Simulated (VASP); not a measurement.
# ZrV2 (Fd-3m) in VASP: single point with r2SCAN

Aim: the single point of ZrV2 with r2SCAN.

All numbers are computed with VASP 6.6.1; they aren't measurements. Logs are shortened: lines on timing, memory, paths and dates and some standing lists are left out, and cuts for length are marked.

## (1) The crystal as given

The structure is cubic, space group Fd-3m (No. 227). Conventional cell: a = 7.419 Å, b = 7.419 Å, c = 7.419 Å, α = 90.00°, β = 90.00°, γ = 90.00°. Around V (site symmetry -3m) lie 6 V at 2.62 Å. Around Zr (site symmetry -43m) lie 12 V at 3.08 Å and 4 Zr at 3.21 Å.

## (2) Single point, r2SCAN, collinear spin, typed start

POSCAR

```
ZrV2
1.0
    0.0000000000      3.7095000000      3.7095000000
    3.7095000000      0.0000000000      3.7095000000
    3.7095000000      3.7095000000      0.0000000000
V Zr
4 2
Direct
    0.1250000000      0.1250000000      0.1250000000
    0.6250000000      0.1250000000      0.1250000000
    0.1250000000      0.1250000000      0.6250000000
    0.1250000000      0.6250000000      0.1250000000
    0.5000000000      0.5000000000      0.5000000000
    0.7500000000      0.7500000000      0.7500000000
```

INCAR.step1

```
SYSTEM = ZrV2
PREC     = Accurate       ! precision mode
ENCUT    = 520            ! plane-wave cutoff, eV
ISMEAR   = -1             ! smearing method
SIGMA    = 0.1            ! smearing width, eV
LREAL    = .FALSE.        ! projectors in reciprocal space
LASPH    = .TRUE.         ! aspherical terms in the spheres
NELM     = 150            ! most SCF steps
ISPIN    = 2              ! spin polarisation
MAGMOM   = 1.075 1.075 1.075 1.075 0 0 ! initial moments
NUPDOWN  = 4.3            ! fixed moment
LMAXMIX  = 4              ! l up to which the mixer works
NBANDS   = 51             ! bands
GGA      = PE             ! functional
ALGO     = Normal         ! electronic algorithm
EDIFF    = 1E-4           ! SCF threshold, eV
LWAVE    = .TRUE.         ! write WAVECAR
LCHARG   = .FALSE.        ! write CHGCAR
```

INCAR.step2

```
SYSTEM = ZrV2
PREC     = Accurate       ! precision mode
ENCUT    = 520            ! plane-wave cutoff, eV
EDIFF    = 1E-6           ! SCF threshold, eV
ISMEAR   = -1             ! smearing method
SIGMA    = 0.1            ! smearing width, eV
LREAL    = .FALSE.        ! projectors in reciprocal space
LASPH    = .TRUE.         ! aspherical terms in the spheres
NELM     = 150            ! most SCF steps
ALGO     = Normal         ! electronic algorithm
ISIF     = 2              ! what is computed and relaxed
LWAVE    = .FALSE.        ! write WAVECAR
LCHARG   = .TRUE.         ! write CHGCAR
ISPIN    = 2              ! spin polarisation
MAGMOM   = 1.075 1.075 1.075 1.075 0 0 ! initial moments
LORBIT   = 11             ! projections on sites
NUPDOWN  = 4.3            ! fixed moment
LMAXMIX  = 4              ! l up to which the mixer works
METAGGA  = R2SCAN         ! meta-GGA
LMIXTAU  = .TRUE.       
LELF     = .TRUE.         ! ELF
LVHAR    = .TRUE.       
NBANDS   = 51             ! bands
ISTART   = 1
```

KPOINTS

```
regular mesh
0
G
  5 5 5
  0 0 0
```

Potentials or basis: VASP PAW PBE potentials, release 64 (V_sv, Zr_sv).

Started as:

```console
> cat potpaw_PBE.64/V_sv/POTCAR potpaw_PBE.64/Zr_sv/POTCAR > POTCAR
> cp INCAR.step1 INCAR
> mpirun -np 1 vasp_std > vasp.out
> cp INCAR.step2 INCAR
> mpirun -np 1 vasp_std > vasp.out
```

OUTCAR:

```text
SYSTEM = ZrV2
   PREC = Accurate
   ENCUT = 520
   EDIFF = 1E-6
   ISMEAR = -1
   LREAL = .FALSE.
   LASPH = .TRUE.
   NELM = 150
   ISIF = 2
   ISPIN = 2
   LORBIT = 11
   NUPDOWN = 4.3
   METAGGA = R2SCAN
   ISTART = 1

 ion  position               nearest neighbor table
   1  0.125  0.125  0.125-   2 2.62   3 2.62   4 2.62   3 2.62   4 2.62   2 2.62   6 3.08   5 3.08
                             6 3.08   5 3.08   6 3.08   5 3.08
   2  0.625  0.125  0.125-   1 2.62   3 2.62   4 2.62   1 2.62   3 2.62   4 2.62   5 3.08   6 3.08
                             5 3.08   5 3.08   6 3.08   6 3.08
   3  0.125  0.125  0.625-   1 2.62   1 2.62   2 2.62   4 2.62   4 2.62   2 2.62   6 3.08   5 3.08
                             6 3.08   5 3.08   6 3.08   5 3.08
   4  0.125  0.625  0.125-   1 2.62   3 2.62   1 2.62   2 2.62   3 2.62   2 2.62   5 3.08   6 3.08
                             5 3.08   6 3.08   6 3.08   5 3.08
   5  0.500  0.500  0.500-   1 3.08   3 3.08   4 3.08   1 3.08   2 3.08   3 3.08   1 3.08   2 3.08
                             4 3.08   2 3.08   3 3.08   4 3.08   6 3.21   6 3.21   6 3.21   6 3.21
   6  0.750  0.750  0.750-   2 3.08   3 3.08   4 3.08   1 3.08   2 3.08   4 3.08   1 3.08   2 3.08
                             3 3.08   1 3.08   3 3.08   4 3.08   5 3.21   5 3.21   5 3.21   5 3.21

  LATTYP: Found a face centered cubic cell.
 ALAT       =     7.4190000000

  Lattice vectors:

 A1 = (   0.0000000000,   3.7095000000,   3.7095000000)
 A2 = (   3.7095000000,   0.0000000000,   3.7095000000)
 A3 = (   3.7095000000,   3.7095000000,   0.0000000000)

Analysis of symmetry for initial positions (statically):
=====================================================================
 Subroutine PRICEL returns:
 Original cell was already a primitive cell.

 Routine SETGRP: Setting up the symmetry group for a
 face centered cubic supercell.

 Subroutine GETGRP returns: Found 48 space group operations
 (whereof 24 operations were pure point group operations)
 out of a pool of 48 trial point group operations.

The static configuration has the point symmetry T_d .
 The point group associated with its full space group is O_h .

Analysis of symmetry for dynamics (positions and initial velocities):
=====================================================================
 Subroutine PRICEL returns:
 Original cell was already a primitive cell.

 Routine SETGRP: Setting up the symmetry group for a
 face centered cubic supercell.

 Subroutine GETGRP returns: Found 48 space group operations
 (whereof 24 operations were pure point group operations)
 out of a pool of 48 trial point group operations.

The dynamic configuration has the point symmetry T_d .
 The point group associated with its full space group is O_h .

Analysis of structural, dynamic, and magnetic symmetry:
=====================================================================
 Subroutine PRICEL returns:
 Original cell was already a primitive cell.

 Routine SETGRP: Setting up the symmetry group for a
 face centered cubic supercell.

 Subroutine GETGRP returns: Found 48 space group operations
 (whereof 24 operations were pure point group operations)
 out of a pool of 48 trial point group operations.

The overall configuration has the point symmetry T_d .
 The point group associated with its full space group is O_h .

 Subroutine INISYM returns: Found 48 space group operations
 (whereof 24 operations are pure point group operations),
 and found     1 'primitive' translations

----------------------------------------------------------------------------------------

                                     Primitive cell

  volume of cell :     102.0883

  direct lattice vectors                    reciprocal lattice vectors
     0.000000000  3.709500000  3.709500000    -0.134789055  0.134789055  0.134789055
     3.709500000  0.000000000  3.709500000     0.134789055 -0.134789055  0.134789055
     3.709500000  3.709500000  0.000000000     0.134789055  0.134789055 -0.134789055

  length of vectors
     5.246025210  5.246025210  5.246025210     0.233461492  0.233461492  0.233461492

  position of ions in fractional coordinates (direct lattice)
     0.125000000  0.125000000  0.125000000
     0.625000000  0.125000000  0.125000000
[... 51 lines left out ...]
 -0.400000  0.400000  0.200000     24.000000
   k-points           NKPTS =     10   k-points in BZ     NKDIM =     10   number of bands    NBANDS=     51
   number of dos      NEDOS =    301   number of ions     NIONS =      6
   total plane-waves  NPLWV =  64000
   dimension x,y,z NGX =    40 NGY =   40 NGZ =   40
   dimension x,y,z NGXF=    80 NGYF=   80 NGZF=   80
   ions per type =               4   2
   NGX,Y,Z   is equivalent  to a cutoff of  12.68, 12.68, 12.68 a.u.
   NGXF,Y,Z  is equivalent  to a cutoff of  25.35, 25.35, 25.35 a.u.
 SYSTEM =  ZrV2
   PREC   = accura    normal or accurate (medium, high low for compatibility)
   ISTART =      1    job   : 0-new  1-cont  2-samecut
   ICHARG =      0    charge: 1-file 2-atom 10-const
   ISPIN  =      2    spin polarized calculation?
   LNONCOLLINEAR =      F non collinear calculations
   LSORBIT =      F    spin-orbit coupling
   LASPH  =      T    aspherical Exc in radial PAW
   ENCUT  =  520.0 eV  38.22 Ry    6.18 a.u.   9.75  9.75  9.75*2*pi/ulx,y,z
   NELM   =    150;   NELMIN=  2; NELMDL=  0     # of ELM steps
   EDIFF  = 0.1E-05   stopping-criterion for ELM
   LREAL  =      F    real-space projection
   EDIFFG = 0.1E-04   stopping-criterion for IOM
   NSW    =      0    number of steps for IOM
   IBRION =     -1    ionic relax: 0-MD 1-quasi-New 2-CG
   NFREE  =      0    steps in history (QN), initial steepest desc. (CG)
   ISIF   =      2    stress and relaxation
   ISYM   =      2    0-nonsym 1-usesym 2-fastsym
   POTIM  = 0.5000    time-step for ionic-motion
   TEBEG  =    0.0;   TEEND  =   0.0 temperature during run
   PSTRESS=    0.0 pullay stress
   NELECT =      76.0000    total number of electrons
   NUPDOWN=       4.3000    fix difference up-down
   EMIN   =  10.00;   EMAX   =-10.00  energy-range for DOS
   EFERMI =   0.00;   METHOD = LEGACY
   ISMEAR =    -1;   SIGMA  =   0.10  broadening in eV -4-tet -1-fermi 0-gaus
   EFERMI_NEDOS =   21; number of points for ismear=-14 and -15
   IALGO  =     38    algorithm
   IMIX   =      4    mixing-type and parameters
     AMIX     =   0.40;   BMIX     =  1.00
     AMIX_MAG =   1.60;   BMIX_MAG =  1.00
  volume/ion in A,a.u.               =      17.01       114.82
  Fermi-wavevector in a.u.,A,eV,Ry     =   1.483727  2.803837 29.952487  2.201446
  Thomas-Fermi vector in A             =   2.597352
   LORBIT       =     11    0 simple, 1 ext, 2 COOP (PROOUT), +10 PAW based schemes
   METAGGA = R2SCAN    functional components
   LHFCALC =     F    Hartree Fock is set to
   AEXX    =    0.0000 exact exchange contribution
   IVDW    =     0    specifies the selected vdW correction
   LEPSILON=     F    determine dielectric tensor
   LRPA    =     F    only Hartree local field effects (RPA)
 spin polarized calculation
  energy-cutoff  :      520.00
  volume of cell :      102.09
 maximum number of plane-waves:      2766
   NGX = 19   NGY = 19   NGZ = 19

 number of electron      75.9999987 magnetization       4.2999997

 Free energy of the ion-electron system (eV)
  ---------------------------------------------------
  ext. energy  EPLUGINS =         0.00000000
  ---------------------------------------------------
  free energy    TOTEN  =      -101.74100709 eV

  energy without entropy =     -101.47660824  energy(sigma->0) =     -101.60880767

 E-fermi :   8.9903     XC(G=0): -13.0106

 val. band max:        9.0716026518   @ k =   0.4000   0.4000   0.0000
 cond. band min:       8.9993480240   @ k =   0.2000   0.0000   0.0000
 fundamental gap:     -0.0722546278
 Fermi energy:         9.0872628739

 spin component 1

 k-point     1 :       0.0000    0.0000    0.0000
  band No.  band energies     occupation
      1     -57.9877      1.00000
      2     -57.8291      1.00000
      3     -57.8291      1.00000
      4     -57.8291      1.00000
      5     -40.6243      1.00000
      6     -40.5291      1.00000
[... 519 lines left out ...]
     49      11.4856      0.00000
     50      11.7189      0.00000
 Fermi energy:         8.9903019088

 spin component 2

 k-point     1 :       0.0000    0.0000    0.0000
  band No.  band energies     occupation
      1     -56.8451      1.00000
      2     -56.6918      1.00000
      3     -56.6917      1.00000
      4     -56.6917      1.00000
      5     -40.7334      1.00000
      6     -40.6333      1.00000
[... 519 lines left out ...]
     49      12.0929      0.00000
     50      12.3425      0.00000
 [bands above 50 left out]

------------------------ aborting loop because EDIFF is reached ----------------------------------------

  FORCE on cell =-STRESS in cart. coord.  units (eV):
  Direction    XX          YY          ZZ          XY          YZ          ZX
  --------------------------------------------------------------------------------------
  -------------------------------------------------------------------------------------
  Total        0.8615343      0.8615343      0.8615343     -0.0000000     -0.0000000      0.0000000
  in kB       13.5209451     13.5209451     13.5209451     -0.0000000     -0.0000000      0.0000000
  external PRESSURE =      13.5209451 kB  Pullay stress =       0.0000000 kB

 VOLUME and BASIS-vectors are now :
 -----------------------------------------------------------------------------
  energy-cutoff  :      520.00
  volume of cell :      102.09
      direct lattice vectors                 reciprocal lattice vectors
     0.000000000  3.709500000  3.709500000    -0.134789055  0.134789055  0.134789055
     3.709500000  0.000000000  3.709500000     0.134789055 -0.134789055  0.134789055
     3.709500000  3.709500000  0.000000000     0.134789055  0.134789055 -0.134789055

 POSITION                                       TOTAL-FORCE (eV/Angst)
 -----------------------------------------------------------------------------------
      0.92737      0.92737      0.92737         0.000000      0.000000      0.000000
      0.92737      2.78212      2.78212         0.000000      0.000000      0.000000
      2.78212      2.78212      0.92737         0.000000      0.000000      0.000000
      2.78212      0.92737      2.78212         0.000000      0.000000      0.000000
      3.70950      3.70950      3.70950        -0.000000     -0.000000     -0.000000
      5.56425      5.56425      5.56425         0.000000      0.000000     -0.000000
 -----------------------------------------------------------------------------------
    total drift:                                0.000000     -0.000000      0.000000

  FREE ENERGIE OF THE ION-ELECTRON SYSTEM (eV)
  ---------------------------------------------------
  free  energy   TOTEN  =      -101.7410070919 eV

  energy  without entropy=     -101.4766082382  energy(sigma->0) =     -101.60880767

 total charge

# of ion       s       p       d       tot
------------------------------------------
    1        2.348   6.216   2.975  11.538
    2        2.348   6.216   2.975  11.538
    3        2.348   6.216   2.975  11.538
    4        2.348   6.216   2.975  11.538
    5        2.210   5.994   1.557   9.762
    6        2.210   5.994   1.557   9.762
--------------------------------------------------
tot         13.812  36.853  15.013  65.677

 magnetization (x)

# of ion       s       p       d       tot
------------------------------------------
    1        0.017   0.060   0.892   0.969
    2        0.017   0.060   0.892   0.969
    3        0.017   0.060   0.892   0.969
    4        0.017   0.060   0.892   0.969
    5       -0.011   0.012  -0.161  -0.160
    6       -0.011   0.012  -0.161  -0.160
--------------------------------------------------
tot          0.047   0.265   3.244   3.556
```

Run time: 4.5 min. Hardware: 1 thread of Intel Xeon 6975P-C (Granite Rapids), shared host; peak memory 0.35 GiB.

Results:

- Free energy: -101.7410 eV
- Pressure: 1.4 GPa
- Net moment: 4.30 μB per cell
- Site moments: V +0.97; Zr -0.16 μB
- Valence electrons inside the program's atomic spheres: V 11.54; Zr 9.76

Caveat: the PAW data sets were made with another functional, which shifts forces and pressure a little; the total moment is fixed, so each spin has its own Fermi level.
